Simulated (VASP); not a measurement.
# Bi2Pd (Froodite) (C2/m) in VASP: a series of runs

One crystal, Bi2Pd (Froodite), is run at these levels: AM05, TB-mBJ, LMBJ, LAK, PBE; tasks: band structure.

Program: VASP 6.6.1. These are calculated values, not measurements. Logs are shortened: lines on timing, memory, paths and dates and some standing lists are left out, and cuts for length are marked.

## Step 1: The structure

It takes space group C2/m (No. 12, monoclinic). Conventional cell: a = 12.740 Å, b = 4.250 Å, c = 5.665 Å, α = 90.00°, β = 102.58°, γ = 90.00°. Around Bi (site symmetry m) lie 3 Pd at 2.84 to 2.95 Å. Around Bi (site symmetry m) lie 4 Pd at 2.77 to 3.15 Å. Pd (site symmetry m) has 7 Bi at 2.77 to 3.15 Å and 2 Pd at 2.92 Å as nearest neighbours.

## Step 2: Band structure, AM05

Contents of POSCAR:

```
Bi2Pd
1.0
    6.3700000000     -2.1250000000      0.0000000000
    6.3700000000      2.1250000000      0.0000000000
   -1.2338515528      0.0000000000      5.5289994887
Bi Pd
4 2
Direct
    0.4240000000      0.4240000000      0.2040000000
    0.5760000000      0.5760000000      0.7960000000
    0.8440000000      0.8440000000      0.6790000000
    0.1560000000      0.1560000000      0.3210000000
    0.7740000000      0.7740000000      0.1800000000
    0.2260000000      0.2260000000      0.8200000000
```

Contents of INCAR.step1:

```
SYSTEM = Bi2Pd
  ALGO = Normal
  EDIFF = 1E-6
  ENCUT = 520
  GGA = AM
  ISIF = 2
  ISMEAR = -1
  LASPH = .True.
  LCHARG = .True.
  LMAXMIX = 4
  LREAL = .False.
  LWAVE = .False.
  NBANDS = 49
  NELM = 100
  PREC = Accurate
  SIGMA = 0.05
```

Contents of KPOINTS.step1:

```
k-points
0
Gamma
  7 7 5
  0 0 0
```

Contents of INCAR.step2:

```
SYSTEM = Bi2Pd
  ALGO = Normal
  EDIFF = 1E-6
  ENCUT = 520
  GGA = AM
  ICHARG = 11
  ISIF = 2
  ISMEAR = 0
  LASPH = .True.
  LCHARG = .False.
  LMAXMIX = 4
  LREAL = .False.
  LWAVE = .False.
  NBANDS = 49
  NELM = 100
  PREC = Accurate
  SIGMA = 0.05
```

Contents of KPOINTS.step2:

```
path GYFLI,I1ZF1,YX1,XGN,MG
10
line-mode
reciprocal
 0.0000000000  0.0000000000  0.0000000000  G
 0.5000000000  0.5000000000 -1.0000000000  Y

 0.5000000000  0.5000000000 -1.0000000000  Y
-0.4665947790 -0.4665947790 -1.2159246083  F

-0.4665947790 -0.4665947790 -1.2159246083  F
 0.5000000000  0.5000000000 -0.5000000000  L

 0.5000000000  0.5000000000 -0.5000000000  L
 0.7350990824  0.2649009176 -0.5000000000  I

 0.2649009176 -0.2649009176  0.5000000000  I1
 0.0000000000  0.0000000000  0.5000000000  Z

 0.0000000000  0.0000000000  0.5000000000  Z
 1.4665947790  1.4665947790  0.2159246083  F1

 0.5000000000  0.5000000000 -1.0000000000  Y
 0.6016900255  0.3983099745 -1.0000000000  X1

 0.3983099745 -0.3983099745  0.0000000000  X
 0.0000000000  0.0000000000  0.0000000000  G

 0.0000000000  0.0000000000  0.0000000000  G
 0.5000000000  0.0000000000 -0.5000000000  N

 0.5000000000  0.0000000000  0.0000000000  M
 0.0000000000  0.0000000000  0.0000000000  G
```

Potentials or basis: VASP PAW PBE potentials, release 64 (Bi_d, Pd).

The run is started by

```console
cat potpaw_PBE.64/Bi_d/POTCAR potpaw_PBE.64/Pd/POTCAR > POTCAR
cp INCAR.step1 INCAR
cp KPOINTS.step1 KPOINTS
mpirun -np 1 vasp_std > vasp.out
cp INCAR.step2 INCAR
cp KPOINTS.step2 KPOINTS
mpirun -np 1 vasp_std > vasp.out
```

OUTCAR:

```text
SYSTEM = Bi2Pd
   EDIFF = 1E-6
   ENCUT = 520
   GGA = AM
   ICHARG = 11
   ISIF = 2
   ISMEAR = 0
   LASPH = .True.
   LREAL = .False.
   NELM = 100
   PREC = Accurate

 ion  position               nearest neighbor table
   1  0.424  0.424  0.204-   5 2.84   5 2.84   6 2.95   2 3.32   2 3.49   4 3.58   4 3.58   3 3.62
                             3 3.62   4 3.62   3 3.74   3 3.74
   2  0.576  0.576  0.796-   6 2.84   6 2.84   5 2.95   1 3.32   1 3.49   3 3.58   3 3.58   4 3.62
                             4 3.62   3 3.62   4 3.74   4 3.74
   3  0.844  0.844  0.679-   5 2.77   6 2.82   6 2.82   5 3.15   4 3.50   4 3.50   2 3.58   2 3.58
                             1 3.62   1 3.62   2 3.62   1 3.74   1 3.74
   4  0.156  0.156  0.321-   6 2.77   5 2.82   5 2.82   6 3.15   3 3.50   3 3.50   1 3.58   1 3.58
                             2 3.62   2 3.62   1 3.62   2 3.74   2 3.74
   5  0.774  0.774  0.180-   3 2.77   4 2.82   4 2.82   1 2.84   1 2.84   6 2.92   6 2.92   2 2.95
                             3 3.15
   6  0.226  0.226  0.820-   4 2.77   3 2.82   3 2.82   2 2.84   2 2.84   5 2.92   5 2.92   1 2.95
                             4 3.15

  LATTYP: Found a base centered monoclinic cell.
 ALAT       =    12.7400000000
 B/A-ratio  =     0.3335949765
 C/A-ratio  =     0.4446624804
 COS(beta)  =    -0.2178025689

  Lattice vectors:

 A1 = (   6.3700000000,  -2.1250000000,   0.0000000000)
 A2 = (   6.3700000000,   2.1250000000,   0.0000000000)
 A3 = (  -1.2338515528,   0.0000000000,   5.5289994887)

Analysis of symmetry for initial positions (statically):
=====================================================================
 Subroutine PRICEL returns:
 Original cell was already a primitive cell.

 Routine SETGRP: Setting up the symmetry group for a
 base centered monoclinic supercell.

 Subroutine GETGRP returns: Found  4 space group operations
 (whereof  4 operations were pure point group operations)
 out of a pool of  4 trial point group operations.

The static configuration has the point symmetry C_2h.

Analysis of symmetry for dynamics (positions and initial velocities):
=====================================================================
 Subroutine PRICEL returns:
 Original cell was already a primitive cell.

 Routine SETGRP: Setting up the symmetry group for a
 base centered monoclinic supercell.

 Subroutine GETGRP returns: Found  4 space group operations
 (whereof  4 operations were pure point group operations)
 out of a pool of  4 trial point group operations.

The dynamic configuration has the point symmetry C_2h.

 Subroutine INISYM returns: Found  4 space group operations
 (whereof  4 operations are pure point group operations),
 and found     1 'primitive' translations

----------------------------------------------------------------------------------------

                                     Primitive cell

  volume of cell :     149.6838

  direct lattice vectors                    reciprocal lattice vectors
     6.370000000 -2.125000000  0.000000000     0.078492936 -0.235294118  0.017516484
     6.370000000  2.125000000  0.000000000     0.078492936  0.235294118  0.017516484
    -1.233851553  0.000000000  5.528999489     0.000000000  0.000000000  0.180864549

  length of vectors
     6.715096798  6.715096798  5.665000000     0.248658983  0.248658983  0.180864549

  position of ions in fractional coordinates (direct lattice)
     0.424000000  0.424000000  0.204000000
     0.576000000  0.576000000  0.796000000
     0.844000000  0.844000000  0.679000000
     0.156000000  0.156000000  0.321000000
     0.774000000  0.774000000  0.180000000
     0.226000000  0.226000000  0.820000000

  ion indices of the primitive-cell ions
   primitive index   ion index
                 1           1
                 2           2
                 3           3
                 4           4
                 5           5
                 6           6

----------------------------------------------------------------------------------------

 KPOINTS: path GYFLI,I1ZF1,YX1,XGN,MG

Interpolating k-points between supplied coordinates.

 Line segments in fractional coordinates (reciprocal lattice):
    0.000000  0.000000  0.000000  ...  0.500000  0.500000 -1.000000
    0.500000  0.500000 -1.000000  ... -0.466595 -0.466595 -1.215925
   -0.466595 -0.466595 -1.215925  ...  0.500000  0.500000 -0.500000
    0.500000  0.500000 -0.500000  ...  0.735099  0.264901 -0.500000
    0.264901 -0.264901  0.500000  ...  0.000000  0.000000  0.500000
    0.000000  0.000000  0.500000  ...  1.466595  1.466595  0.215925
    0.500000  0.500000 -1.000000  ...  0.601690  0.398310 -1.000000
    0.398310 -0.398310  0.000000  ...  0.000000  0.000000  0.000000
    0.000000  0.000000  0.000000  ...  0.500000  0.000000 -0.500000
    0.500000  0.000000  0.000000  ...  0.000000  0.000000  0.000000

 Generated    10 points on each line segment, for a total of    100 k-points:

 Following reciprocal coordinates:
            Coordinates               Weight
  0.000000  0.000000  0.000000      0.010000
  0.055556  0.055556 -0.111111      0.010000
  0.111111  0.111111 -0.222222      0.010000
  0.166667  0.166667 -0.333333      0.010000
  0.222222  0.222222 -0.444444      0.010000
  0.277778  0.277778 -0.555556      0.010000
[... 16 lines left out ...]
 -0.251796 -0.251796 -1.056830      0.010000
 -0.144397 -0.144397 -0.977283      0.010000
 [... further k-points ...]
   k-points           NKPTS =    100   k-points in BZ     NKDIM =    100   number of bands    NBANDS=     49
   number of dos      NEDOS =    301   number of ions     NIONS =      6
   total plane-waves  NPLWV = 105000
   dimension x,y,z NGX =    50 NGY =   50 NGZ =   42
   dimension x,y,z NGXF=   100 NGYF=  100 NGZF=   84
   ions per type =               4   2
   NGX,Y,Z   is equivalent  to a cutoff of  12.38, 12.38, 12.33 a.u.
   NGXF,Y,Z  is equivalent  to a cutoff of  24.76, 24.76, 24.65 a.u.
 SYSTEM =  Bi2Pd
   PREC   = accura    normal or accurate (medium, high low for compatibility)
   ISTART =      0    job   : 0-new  1-cont  2-samecut
   ICHARG =     11    charge: 1-file 2-atom 10-const
   ISPIN  =      1    spin polarized calculation?
   LNONCOLLINEAR =      F non collinear calculations
   LSORBIT =      F    spin-orbit coupling
   LASPH  =      T    aspherical Exc in radial PAW
   ENCUT  =  520.0 eV  38.22 Ry    6.18 a.u.  12.49 12.49 10.53*2*pi/ulx,y,z
   NELM   =    100;   NELMIN=  2; NELMDL=  0     # of ELM steps
   EDIFF  = 0.1E-05   stopping-criterion for ELM
   LREAL  =      F    real-space projection
   EDIFFG = 0.1E-04   stopping-criterion for IOM
   NSW    =      0    number of steps for IOM
   IBRION =     -1    ionic relax: 0-MD 1-quasi-New 2-CG
   NFREE  =      0    steps in history (QN), initial steepest desc. (CG)
   ISIF   =      2    stress and relaxation
   ISYM   =      2    0-nonsym 1-usesym 2-fastsym
   POTIM  = 0.5000    time-step for ionic-motion
   TEBEG  =    0.0;   TEEND  =   0.0 temperature during run
   PSTRESS=    0.0 pullay stress
   NELECT =      80.0000    total number of electrons
   NUPDOWN=      -1.0000    fix difference up-down
   EMIN   =  10.00;   EMAX   =-10.00  energy-range for DOS
   EFERMI =   0.00;   METHOD = LEGACY
   ISMEAR =     0;   SIGMA  =   0.05  broadening in eV -4-tet -1-fermi 0-gaus
   EFERMI_NEDOS =   21; number of points for ismear=-14 and -15
   IALGO  =     38    algorithm
   IMIX   =      4    mixing-type and parameters
     AMIX     =   0.40;   BMIX     =  1.00
     AMIX_MAG =   1.60;   BMIX_MAG =  1.00
  volume/ion in A,a.u.               =      24.95       168.35
  Fermi-wavevector in a.u.,A,eV,Ry     =   1.328556  2.510607 24.015112  1.765061
  Thomas-Fermi vector in A             =   2.457785
   LORBIT       =      0    0 simple, 1 ext, 2 COOP (PROOUT), +10 PAW based schemes
   GGA     = AM    functional components
   LHFCALC =     F    Hartree Fock is set to
   AEXX    =    0.0000 exact exchange contribution
   IVDW    =     0    specifies the selected vdW correction
   LEPSILON=     F    determine dielectric tensor
   LRPA    =     F    only Hartree local field effects (RPA)
 non-spin polarized calculation
 Gauss-broadening in eV      SIGMA  =   0.05
  energy-cutoff  :      520.00
  volume of cell :      149.68
 maximum number of plane-waves:      4058

 number of electron      80.0000004 magnetization

 Free energy of the ion-electron system (eV)
  ---------------------------------------------------
  ext. energy  EPLUGINS =         0.00000000
  ---------------------------------------------------
  free energy    TOTEN  =       -26.51978113 eV

  energy without entropy =      -26.51164077  energy(sigma->0) =      -26.51571095

 E-fermi :   8.8788     XC(G=0): -11.0398

 val. band max:        8.8784390716   @ k =   0.5113   0.4887  -1.0000
 cond. band min:       8.8791071366   @ k =   0.5904   0.4096  -1.0000
 fundamental gap:      0.0006680650
 Fermi energy:         8.8788478222

 k-point     1 :       0.0000    0.0000    0.0000
  band No.  band energies     occupation
      1     -14.4002      2.00000
      2     -14.3714      2.00000
      3     -14.3657      2.00000
      4     -14.3574      2.00000
      5     -14.3562      2.00000
      6     -14.3468      2.00000
[... 41 lines left out ...]
     48      12.9916      0.00000
     49      13.4191      0.00000

 k-point     2 :       0.0556    0.0556   -0.1111
  band No.  band energies     occupation
      1     -14.4003      2.00000
      2     -14.3715      2.00000
      3     -14.3645      2.00000
      4     -14.3637      2.00000
      5     -14.3544      2.00000
      6     -14.3428      2.00000
[... 41 lines left out ...]
     48      13.1357      0.00000
     49      13.7154      0.00000

 k-point     3 :       0.1111    0.1111   -0.2222
  band No.  band energies     occupation
      1     -14.4004      2.00000
      2     -14.3742      2.00000
      3     -14.3696      2.00000
      4     -14.3594      2.00000
      5     -14.3536      2.00000
      6     -14.3388      2.00000
[... 41 lines left out ...]
     48      12.9876      0.00000
     49      13.8342      0.00000

 k-point     4 :       0.1667    0.1667   -0.3333
  band No.  band energies     occupation
      1     -14.4006      2.00000
      2     -14.3780      2.00000
      3     -14.3700      2.00000
      4     -14.3563      2.00000
      5     -14.3532      2.00000
      6     -14.3376      2.00000
[... 977 lines left out ...]
     48      13.0287      0.00000
     49      14.2321      0.00000

 k-point    23 :      -0.2518   -0.2518   -1.0568
  band No.  band energies     occupation
      1     -14.4033      2.00000
      2     -14.3752      2.00000
      3     -14.3677      2.00000
      4     -14.3605      2.00000
      5     -14.3523      2.00000
      6     -14.3431      2.00000
[... 41 lines left out ...]
     48      13.1383      0.00000
     49      14.1890      0.00000

 k-point    24 :      -0.1444   -0.1444   -0.9773
  band No.  band energies     occupation
      1     -14.4014      2.00000
      2     -14.3721      2.00000
      3     -14.3647      2.00000
      4     -14.3641      2.00000
      5     -14.3535      2.00000
      6     -14.3457      2.00000
[... 41 lines left out ...]
     48      13.1892      0.00000
     49      13.6416      0.00000

 [... further k-points ...]

------------------------ aborting loop because EDIFF is reached ----------------------------------------

  FORCE on cell =-STRESS in cart. coord.  units (eV):
  Direction    XX          YY          ZZ          XY          YZ          ZX
  --------------------------------------------------------------------------------------
  -------------------------------------------------------------------------------------
  Total        8.3745706     11.5595111      3.0424566      0.0000000      0.0000000     -0.6090403
  in kB       89.6392506    123.7300357     32.5656729      0.0000000      0.0000000     -6.5190107
  external PRESSURE =      81.9783197 kB  Pullay stress =       0.0000000 kB

 VOLUME and BASIS-vectors are now :
 -----------------------------------------------------------------------------
  energy-cutoff  :      520.00
  volume of cell :      149.68
      direct lattice vectors                 reciprocal lattice vectors
     6.370000000 -2.125000000  0.000000000     0.078492936 -0.235294118  0.017516484
     6.370000000  2.125000000  0.000000000     0.078492936  0.235294118  0.017516484
    -1.233851553  0.000000000  5.528999489     0.000000000  0.000000000  0.180864549

 POSITION                                       TOTAL-FORCE (eV/Angst)
 -----------------------------------------------------------------------------------
      5.15005      0.00000      1.12792         0.046132      0.000000      0.137700
      6.35609      0.00000      4.40108        -0.046132      0.000000     -0.137700
      9.91477      0.00000      3.75419         0.094141      0.000000      0.012984
      1.59137      0.00000      1.77481        -0.094141      0.000000     -0.012984
      9.63867      0.00000      0.99522         0.011483      0.000000     -0.477566
      1.86748      0.00000      4.53378        -0.011483      0.000000      0.477566
 -----------------------------------------------------------------------------------
    total drift:                               -0.000000     -0.000000      0.000000

  FREE ENERGIE OF THE ION-ELECTRON SYSTEM (eV)
  ---------------------------------------------------
  free  energy   TOTEN  =       -26.5197811347 eV

  energy  without entropy=      -26.5116407678  energy(sigma->0) =      -26.51571095
```

It took 24 min on 1 thread of AMD EPYC 7R43 (Zen 3), shared host; peak memory 0.64 GiB.

What came out:

```
Band gap along the path : none (metal or under the smearing width)
```

Levels at the corners of the path, in eV from the Fermi level:
| point | band 35 | band 36 | band 37 | band 38 | band 39 | band 40 | band 41 | band 42 | band 43 | band 44 |
| --- | --- | --- | --- | --- | --- | --- | --- | --- | --- | --- |
| Γ | -2.43 | -2.31 | -1.87 | -1.30 | -0.14 | 0.33 | 0.35 | 2.49 | 2.53 | 2.76 |
| Y | -2.35 | -2.30 | -1.95 | -0.95 | -0.86 | 0.07 | 0.36 | 1.59 | 1.93 | 2.63 |
| Y | -2.35 | -2.30 | -1.95 | -0.95 | -0.86 | 0.07 | 0.36 | 1.59 | 1.93 | 2.63 |
| F | -2.53 | -1.97 | -1.65 | -1.34 | -1.01 | 0.39 | 1.03 | 1.11 | 2.18 | 2.68 |
| F | -2.53 | -1.97 | -1.65 | -1.34 | -1.01 | 0.39 | 1.03 | 1.11 | 2.18 | 2.68 |
| L | -2.17 | -1.99 | -1.43 | -1.29 | -0.85 | 0.18 | 0.59 | 1.81 | 2.41 | 2.68 |
| L | -2.17 | -1.99 | -1.43 | -1.29 | -0.85 | 0.18 | 0.59 | 1.81 | 2.41 | 2.68 |
| I | -2.68 | -2.46 | -1.91 | -1.86 | -1.41 | -0.79 | 0.69 | 1.42 | 2.16 | 2.29 |
| I1 | -2.68 | -2.46 | -1.91 | -1.86 | -1.41 | -0.79 | 0.69 | 1.42 | 2.16 | 2.29 |
| Z | -2.37 | -2.09 | -0.66 | -0.10 | 0.17 | 0.77 | 0.88 | 1.13 | 1.29 | 1.52 |
| Z | -2.37 | -2.09 | -0.66 | -0.10 | 0.17 | 0.77 | 0.88 | 1.13 | 1.29 | 1.52 |
| F1 | -2.53 | -1.97 | -1.65 | -1.34 | -1.01 | 0.39 | 1.03 | 1.11 | 2.18 | 2.68 |
| Y | -2.35 | -2.30 | -1.95 | -0.95 | -0.86 | 0.07 | 0.36 | 1.59 | 1.93 | 2.63 |
| X1 | -2.50 | -1.89 | -1.82 | -1.66 | -0.68 | -0.02 | 0.38 | 0.42 | 0.63 | 1.72 |
| X | -2.50 | -1.89 | -1.82 | -1.66 | -0.68 | -0.02 | 0.38 | 0.42 | 0.63 | 1.72 |
| Γ | -2.43 | -2.31 | -1.87 | -1.30 | -0.14 | 0.33 | 0.35 | 2.49 | 2.53 | 2.76 |
| Γ | -2.43 | -2.31 | -1.87 | -1.30 | -0.14 | 0.33 | 0.35 | 2.49 | 2.53 | 2.76 |
| N | -2.80 | -2.69 | -2.33 | -1.70 | -1.18 | -0.50 | 0.10 | 1.34 | 2.36 | 2.75 |
| M | -2.74 | -2.55 | -2.51 | -1.82 | -1.66 | -1.20 | -0.91 | 0.60 | 1.28 | 1.35 |
| Γ | -2.43 | -2.31 | -1.87 | -1.30 | -0.14 | 0.33 | 0.35 | 2.49 | 2.53 | 2.76 |

Caveat: the log is that of the step along the path at fixed density, whose energy, stress, charges and moments have no meaning; the PAW data sets were made with another functional, which shifts forces and pressure a little; spin-orbit coupling is left out, which moves the levels of the heavy elements.

(Part 1 of 2 ends here.)
